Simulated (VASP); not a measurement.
# Zr7Cd3 in VASP: reference runs

Reference runs on Zr7Cd3: the cell as given.

All numbers are computed with VASP 6.6.1; they aren't measurements. Logs are shortened: lines on timing, memory, paths and dates and some standing lists are left out, and cuts for length are marked.

## (1) The cell of the first run

The cell holds a slab with vacuum, 10 atoms: a = 4.455 Å, b = 4.455 Å, c = 23.910 Å, α = 90.00°, β = 90.00°, γ = 90.00°.

## (2) Single point, PBE (the (1 0 0) slab of Zr3Cd, cut from the database cell, not relaxed)

File INCAR:

```
SYSTEM = Zr7Cd3
PREC = Accurate
ENCUT = 520
EDIFF = 1E-7
ISMEAR = -1
SIGMA = 0.05
LREAL = .FALSE.
LASPH = .TRUE.
NELM = 60
ALGO = Normal
ISIF = 2
LWAVE = .FALSE.
LCHARG = .FALSE.
LDIPOL = .TRUE.
IDIPOL = 3
DIPOL = 0.5 0.5 0.500
GGA = PE
NBANDS = 71
```

File KPOINTS:

```
regular mesh
0
G
  6 6 1
  0 0 0
```

File POSCAR:

```
Zr7Cd3
1.0
    4.4551734700      0.0000000000      0.0000000000
    0.0000000000      4.4551734700      0.0000000000
    0.0000000000      0.0000000000     23.9103469400
Zr Cd
7 3
Direct
    0.5000000000      0.5000000000      0.3136717346
    0.0000000000      0.5000000000      0.4068358673
    0.5000000000      0.0000000000      0.4068358673
    0.5000000000      0.5000000000      0.5000000000
    0.0000000000      0.5000000000      0.5931641327
    0.5000000000      0.0000000000      0.5931641327
    0.5000000000      0.5000000000      0.6863282654
    0.0000000000      0.0000000000      0.3136717346
    0.0000000000      0.0000000000      0.5000000000
    0.0000000000      0.0000000000      0.6863282654
```

Potentials or basis: VASP PAW PBE potentials, release 64 (Zr_sv, Cd).

The run is started by

```sh
$ cat potpaw_PBE.64/Zr_sv/POTCAR potpaw_PBE.64/Cd/POTCAR > POTCAR
$ mpirun -np 1 vasp_std > vasp.out
```

OUTCAR:

```text
SYSTEM = Zr7Cd3
   PREC = Accurate
   ENCUT = 520
   EDIFF = 1E-7
   ISMEAR = -1
   LREAL = .FALSE.
   LASPH = .TRUE.
   NELM = 60
   ISIF = 2
   GGA = PE

 ion  position               nearest neighbor table
   1  0.500  0.500  0.314-   8 3.15   8 3.15   8 3.15   8 3.15   3 3.15   2 3.15   2 3.15   3 3.15

   2  0.000  0.500  0.407-   3 3.15   3 3.15   3 3.15   3 3.15   9 3.15   9 3.15   4 3.15   4 3.15
                             1 3.15   8 3.15   8 3.15   1 3.15
   3  0.500  0.000  0.407-   2 3.15   2 3.15   2 3.15   2 3.15   4 3.15   9 3.15   9 3.15   4 3.15
                             1 3.15   8 3.15   8 3.15   1 3.15
   4  0.500  0.500  0.500-   9 3.15   9 3.15   9 3.15   9 3.15   2 3.15   3 3.15   6 3.15   3 3.15
                             2 3.15   5 3.15   5 3.15   6 3.15
   5  0.000  0.500  0.593-   6 3.15   6 3.15   6 3.15   6 3.15   9 3.15   4 3.15   9 3.15   4 3.15
                             7 3.15  10 3.15   7 3.15  10 3.15
   6  0.500  0.000  0.593-   5 3.15   5 3.15   5 3.15   5 3.15   4 3.15   9 3.15   9 3.15   4 3.15
                             7 3.15  10 3.15  10 3.15   7 3.15
   7  0.500  0.500  0.686-  10 3.15  10 3.15  10 3.15  10 3.15   6 3.15   5 3.15   5 3.15   6 3.15

   8  0.000  0.000  0.314-   1 3.15   1 3.15   1 3.15   1 3.15   2 3.15   3 3.15   3 3.15   2 3.15

   9  0.000  0.000  0.500-   4 3.15   4 3.15   4 3.15   4 3.15   6 3.15   2 3.15   3 3.15   5 3.15
                             3 3.15   2 3.15   6 3.15   5 3.15
  10  0.000  0.000  0.686-   7 3.15   7 3.15   7 3.15   7 3.15   6 3.15   6 3.15   5 3.15   5 3.15

  LATTYP: Found a simple tetragonal cell.
 ALAT       =     4.4551734700
 C/A-ratio  =     5.3668722668

  Lattice vectors:

 A1 = (   4.4551734700,   0.0000000000,   0.0000000000)
 A2 = (   0.0000000000,   4.4551734700,   0.0000000000)
 A3 = (   0.0000000000,   0.0000000000,  23.9103469400)

Analysis of symmetry for initial positions (statically):
=====================================================================
 Subroutine PRICEL returns:
 Original cell was already a primitive cell.

 Routine SETGRP: Setting up the symmetry group for a
 simple tetragonal supercell.

 Subroutine GETGRP returns: Found 16 space group operations
 (whereof 16 operations were pure point group operations)
 out of a pool of 16 trial point group operations.

The static configuration has the point symmetry D_4h.

Analysis of symmetry for dynamics (positions and initial velocities):
=====================================================================
 Subroutine PRICEL returns:
 Original cell was already a primitive cell.

 Routine SETGRP: Setting up the symmetry group for a
 simple tetragonal supercell.

 Subroutine GETGRP returns: Found 16 space group operations
 (whereof 16 operations were pure point group operations)
 out of a pool of 16 trial point group operations.

The dynamic configuration has the point symmetry D_4h.

 Subroutine INISYM returns: Found 16 space group operations
 (whereof 16 operations are pure point group operations),
 and found     1 'primitive' translations

----------------------------------------------------------------------------------------

                                     Primitive cell

  volume of cell :     474.5862

  direct lattice vectors                    reciprocal lattice vectors
     4.455173470  0.000000000  0.000000000     0.224458151  0.000000000  0.000000000
     0.000000000  4.455173470  0.000000000     0.000000000  0.224458151  0.000000000
     0.000000000  0.000000000 23.910346940     0.000000000  0.000000000  0.041822898

  length of vectors
     4.455173470  4.455173470 23.910346940     0.224458151  0.224458151  0.041822898

  position of ions in fractional coordinates (direct lattice)
     0.500000000  0.500000000  0.313671735
     0.000000000  0.500000000  0.406835867
     0.500000000  0.000000000  0.406835867
     0.500000000  0.500000000  0.500000000
     0.000000000  0.500000000  0.593164133
     0.500000000  0.000000000  0.593164133
     0.500000000  0.500000000  0.686328265
     0.000000000  0.000000000  0.313671735
     0.000000000  0.000000000  0.500000000
     0.000000000  0.000000000  0.686328265

  ion indices of the primitive-cell ions
   primitive index   ion index
                 1           1
                 2           2
                 3           3
                 4           4
                 5           5
                 6           6
                 7           7
                 8           8
                 9           9
                10          10

----------------------------------------------------------------------------------------

 KPOINTS: regular mesh

Automatic generation of k-mesh.
 Grid dimensions read from file:
 generate k-points for:    6    6    1

 Generating k-lattice:

  Cartesian coordinates                     Fractional coordinates (reciprocal lattice)
     0.037409692  0.000000000  0.000000000     0.166666667  0.000000000  0.000000000
     0.000000000  0.037409692  0.000000000     0.000000000  0.166666667  0.000000000
     0.000000000  0.000000000  0.041822898     0.000000000  0.000000000  1.000000000

  Length of vectors
     0.037409692  0.037409692  0.041822898

  Shift w.r.t. Gamma in fractional coordinates (k-lattice)
     0.000000000  0.000000000  0.000000000

 Subroutine IBZKPT returns following result:
 ===========================================

 Found     10 irreducible k-points:

 Following reciprocal coordinates:
            Coordinates               Weight
  0.000000  0.000000  0.000000      1.000000
  0.166667  0.000000  0.000000      4.000000
  0.333333  0.000000  0.000000      4.000000
  0.500000  0.000000  0.000000      2.000000
  0.166667  0.166667  0.000000      4.000000
  0.333333  0.166667  0.000000      8.000000
  0.500000  0.166667  0.000000      4.000000
  0.333333  0.333333  0.000000      4.000000
  0.500000  0.333333  0.000000      4.000000
  0.500000  0.500000  0.000000      1.000000
   k-points           NKPTS =     10   k-points in BZ     NKDIM =     10   number of bands    NBANDS=     71
   number of dos      NEDOS =    301   number of ions     NIONS =     10
   total plane-waves  NPLWV = 233280
   dimension x,y,z NGX =    36 NGY =   36 NGZ =  180
   dimension x,y,z NGXF=    72 NGYF=   72 NGZF=  360
   ions per type =               7   3
   NGX,Y,Z   is equivalent  to a cutoff of  13.43, 13.43, 12.52 a.u.
   NGXF,Y,Z  is equivalent  to a cutoff of  26.87, 26.87, 25.03 a.u.
 SYSTEM =  Zr7Cd3
   PREC   = accura    normal or accurate (medium, high low for compatibility)
   ISTART =      0    job   : 0-new  1-cont  2-samecut
   ICHARG =      2    charge: 1-file 2-atom 10-const
   ISPIN  =      1    spin polarized calculation?
   LNONCOLLINEAR =      F non collinear calculations
   LSORBIT =      F    spin-orbit coupling
   LASPH  =      T    aspherical Exc in radial PAW
   ENCUT  =  520.0 eV  38.22 Ry    6.18 a.u.   8.28  8.28 44.46*2*pi/ulx,y,z
   NELM   =     60;   NELMIN=  2; NELMDL= -5     # of ELM steps
   EDIFF  = 0.1E-06   stopping-criterion for ELM
   LREAL  =      F    real-space projection
   EDIFFG = 0.1E-05   stopping-criterion for IOM
   NSW    =      0    number of steps for IOM
   IBRION =     -1    ionic relax: 0-MD 1-quasi-New 2-CG
   NFREE  =      0    steps in history (QN), initial steepest desc. (CG)
   ISIF   =      2    stress and relaxation
   ISYM   =      2    0-nonsym 1-usesym 2-fastsym
   POTIM  = 0.5000    time-step for ionic-motion
   TEBEG  =    0.0;   TEEND  =   0.0 temperature during run
   PSTRESS=    0.0 pullay stress
   NELECT =     120.0000    total number of electrons
   NUPDOWN=      -1.0000    fix difference up-down
   EMIN   =  10.00;   EMAX   =-10.00  energy-range for DOS
   EFERMI =   0.00;   METHOD = LEGACY
   ISMEAR =    -1;   SIGMA  =   0.05  broadening in eV -4-tet -1-fermi 0-gaus
   EFERMI_NEDOS =   21; number of points for ismear=-14 and -15
   IALGO  =     38    algorithm
   IMIX   =      4    mixing-type and parameters
     AMIX     =   0.40;   BMIX     =  1.00
     AMIX_MAG =   1.60;   BMIX_MAG =  1.00
  volume/ion in A,a.u.               =      47.46       320.27
  Fermi-wavevector in a.u.,A,eV,Ry     =   1.035214  1.956271 14.580933  1.071668
  Thomas-Fermi vector in A             =   2.169547
   LORBIT       =      0    0 simple, 1 ext, 2 COOP (PROOUT), +10 PAW based schemes
   GGA     = PE    functional components
   LHFCALC =     F    Hartree Fock is set to
   AEXX    =    0.0000 exact exchange contribution
   IVDW    =     0    specifies the selected vdW correction
   LEPSILON=     F    determine dielectric tensor
   LRPA    =     F    only Hartree local field effects (RPA)
 non-spin polarized calculation
  energy-cutoff  :      520.00
  volume of cell :      474.59
 maximum number of plane-waves:     12869
 NGX is ok and might be reduce to    36
   NGX = 17   NGY = 17   NGZ = 89

 number of electron     120.0000024 magnetization

 dipolmoment           0.000000      0.000000     -0.000000 electrons x Angstroem

 Free energy of the ion-electron system (eV)
  ---------------------------------------------------
  ext. energy  EPLUGINS =         0.00000000
  ---------------------------------------------------
  free energy    TOTEN  =       -59.49830602 eV

  energy without entropy =      -59.38660697  energy(sigma->0) =      -59.44245650

 E-fermi :   1.5888     XC(G=0):  -6.0247

 val. band max:        1.5854915877   @ k =   0.3333   0.0000   0.0000
 cond. band min:       1.6161722206   @ k =   0.5000   0.1667   0.0000
 fundamental gap:      0.0306806329
 Fermi energy:         1.5887761167

 k-point     1 :       0.0000    0.0000    0.0000
  band No.  band energies     occupation
      1     -47.6411      2.00000
      2     -47.6410      2.00000
      3     -47.0864      2.00000
      4     -47.0014      2.00000
      5     -46.9632      2.00000
      6     -46.8896      2.00000
[... 729 lines left out ...]
     70       2.6802      0.00000
     71       3.1113      0.00000

------------------------ aborting loop because EDIFF is reached ----------------------------------------

 vacuum level on the upper side and lower side of the slab       (xc-potential included)        -0.119        -0.119

  FORCE on cell =-STRESS in cart. coord.  units (eV):
  Direction    XX          YY          ZZ          XY          YZ          ZX
  --------------------------------------------------------------------------------------
  -------------------------------------------------------------------------------------
  Total       -2.8441341     -2.8441341     -2.8236314      0.0000000      0.0000000      0.0000000
  in kB       -9.6016427     -9.6016427     -9.5324267      0.0000000      0.0000000      0.0000000
  external PRESSURE =      -9.5785707 kB  Pullay stress =       0.0000000 kB

 VOLUME and BASIS-vectors are now :
 -----------------------------------------------------------------------------
  energy-cutoff  :      520.00
  volume of cell :      474.59
      direct lattice vectors                 reciprocal lattice vectors
     4.455173470  0.000000000  0.000000000     0.224458151  0.000000000  0.000000000
     0.000000000  4.455173470  0.000000000     0.000000000  0.224458151  0.000000000
     0.000000000  0.000000000 23.910346940     0.000000000  0.000000000  0.041822898

 POSITION                                       TOTAL-FORCE (eV/Angst)
 -----------------------------------------------------------------------------------
      2.22759      2.22759      7.50000        -0.000000      0.000000      0.678095
      0.00000      2.22759      9.72759        -0.000000     -0.000000     -0.432556
      2.22759      0.00000      9.72759         0.000000     -0.000000     -0.432556
      2.22759      2.22759     11.95517        -0.000000     -0.000000     -0.000000
      0.00000      2.22759     14.18276        -0.000000     -0.000000      0.432556
      2.22759      0.00000     14.18276        -0.000000     -0.000000      0.432556
      2.22759      2.22759     16.41035        -0.000000     -0.000000     -0.678095
      0.00000      0.00000      7.50000        -0.000000     -0.000000      0.063739
      0.00000      0.00000     11.95517        -0.000000     -0.000000     -0.000000
      0.00000      0.00000     16.41035        -0.000000     -0.000000     -0.063739
 -----------------------------------------------------------------------------------
    total drift:                                0.000000      0.000000      0.000000

  FREE ENERGIE OF THE ION-ELECTRON SYSTEM (eV)
  ---------------------------------------------------
  free  energy   TOTEN  =       -59.4983060247 eV

  energy  without entropy=      -59.3866069706  energy(sigma->0) =      -59.44245650

 vacuum level on the upper side and lower side of the slab         4.998         4.998
```

Wall time 11 min (1 thread of Intel Xeon 6975P-C (Granite Rapids), shared host); peak memory 0.64 GiB.

Results:

```yaml
Free_energy: -59.4983 eV
Largest_force: 0.678 eV/Å
Band_gap_on_the_k_mesh: none (metal or under the smearing width)
```

Forces on the atoms (eV/Å):
```
Zr   0.000  0.000  0.678
Zr   0.000  0.000 -0.433
Zr   0.000  0.000 -0.433
Zr   0.000  0.000  0.000
Zr   0.000  0.000  0.433
Zr   0.000  0.000  0.433
Zr   0.000  0.000 -0.678
Cd   0.000  0.000  0.064
Cd   0.000  0.000  0.000
Cd   0.000  0.000 -0.064
```
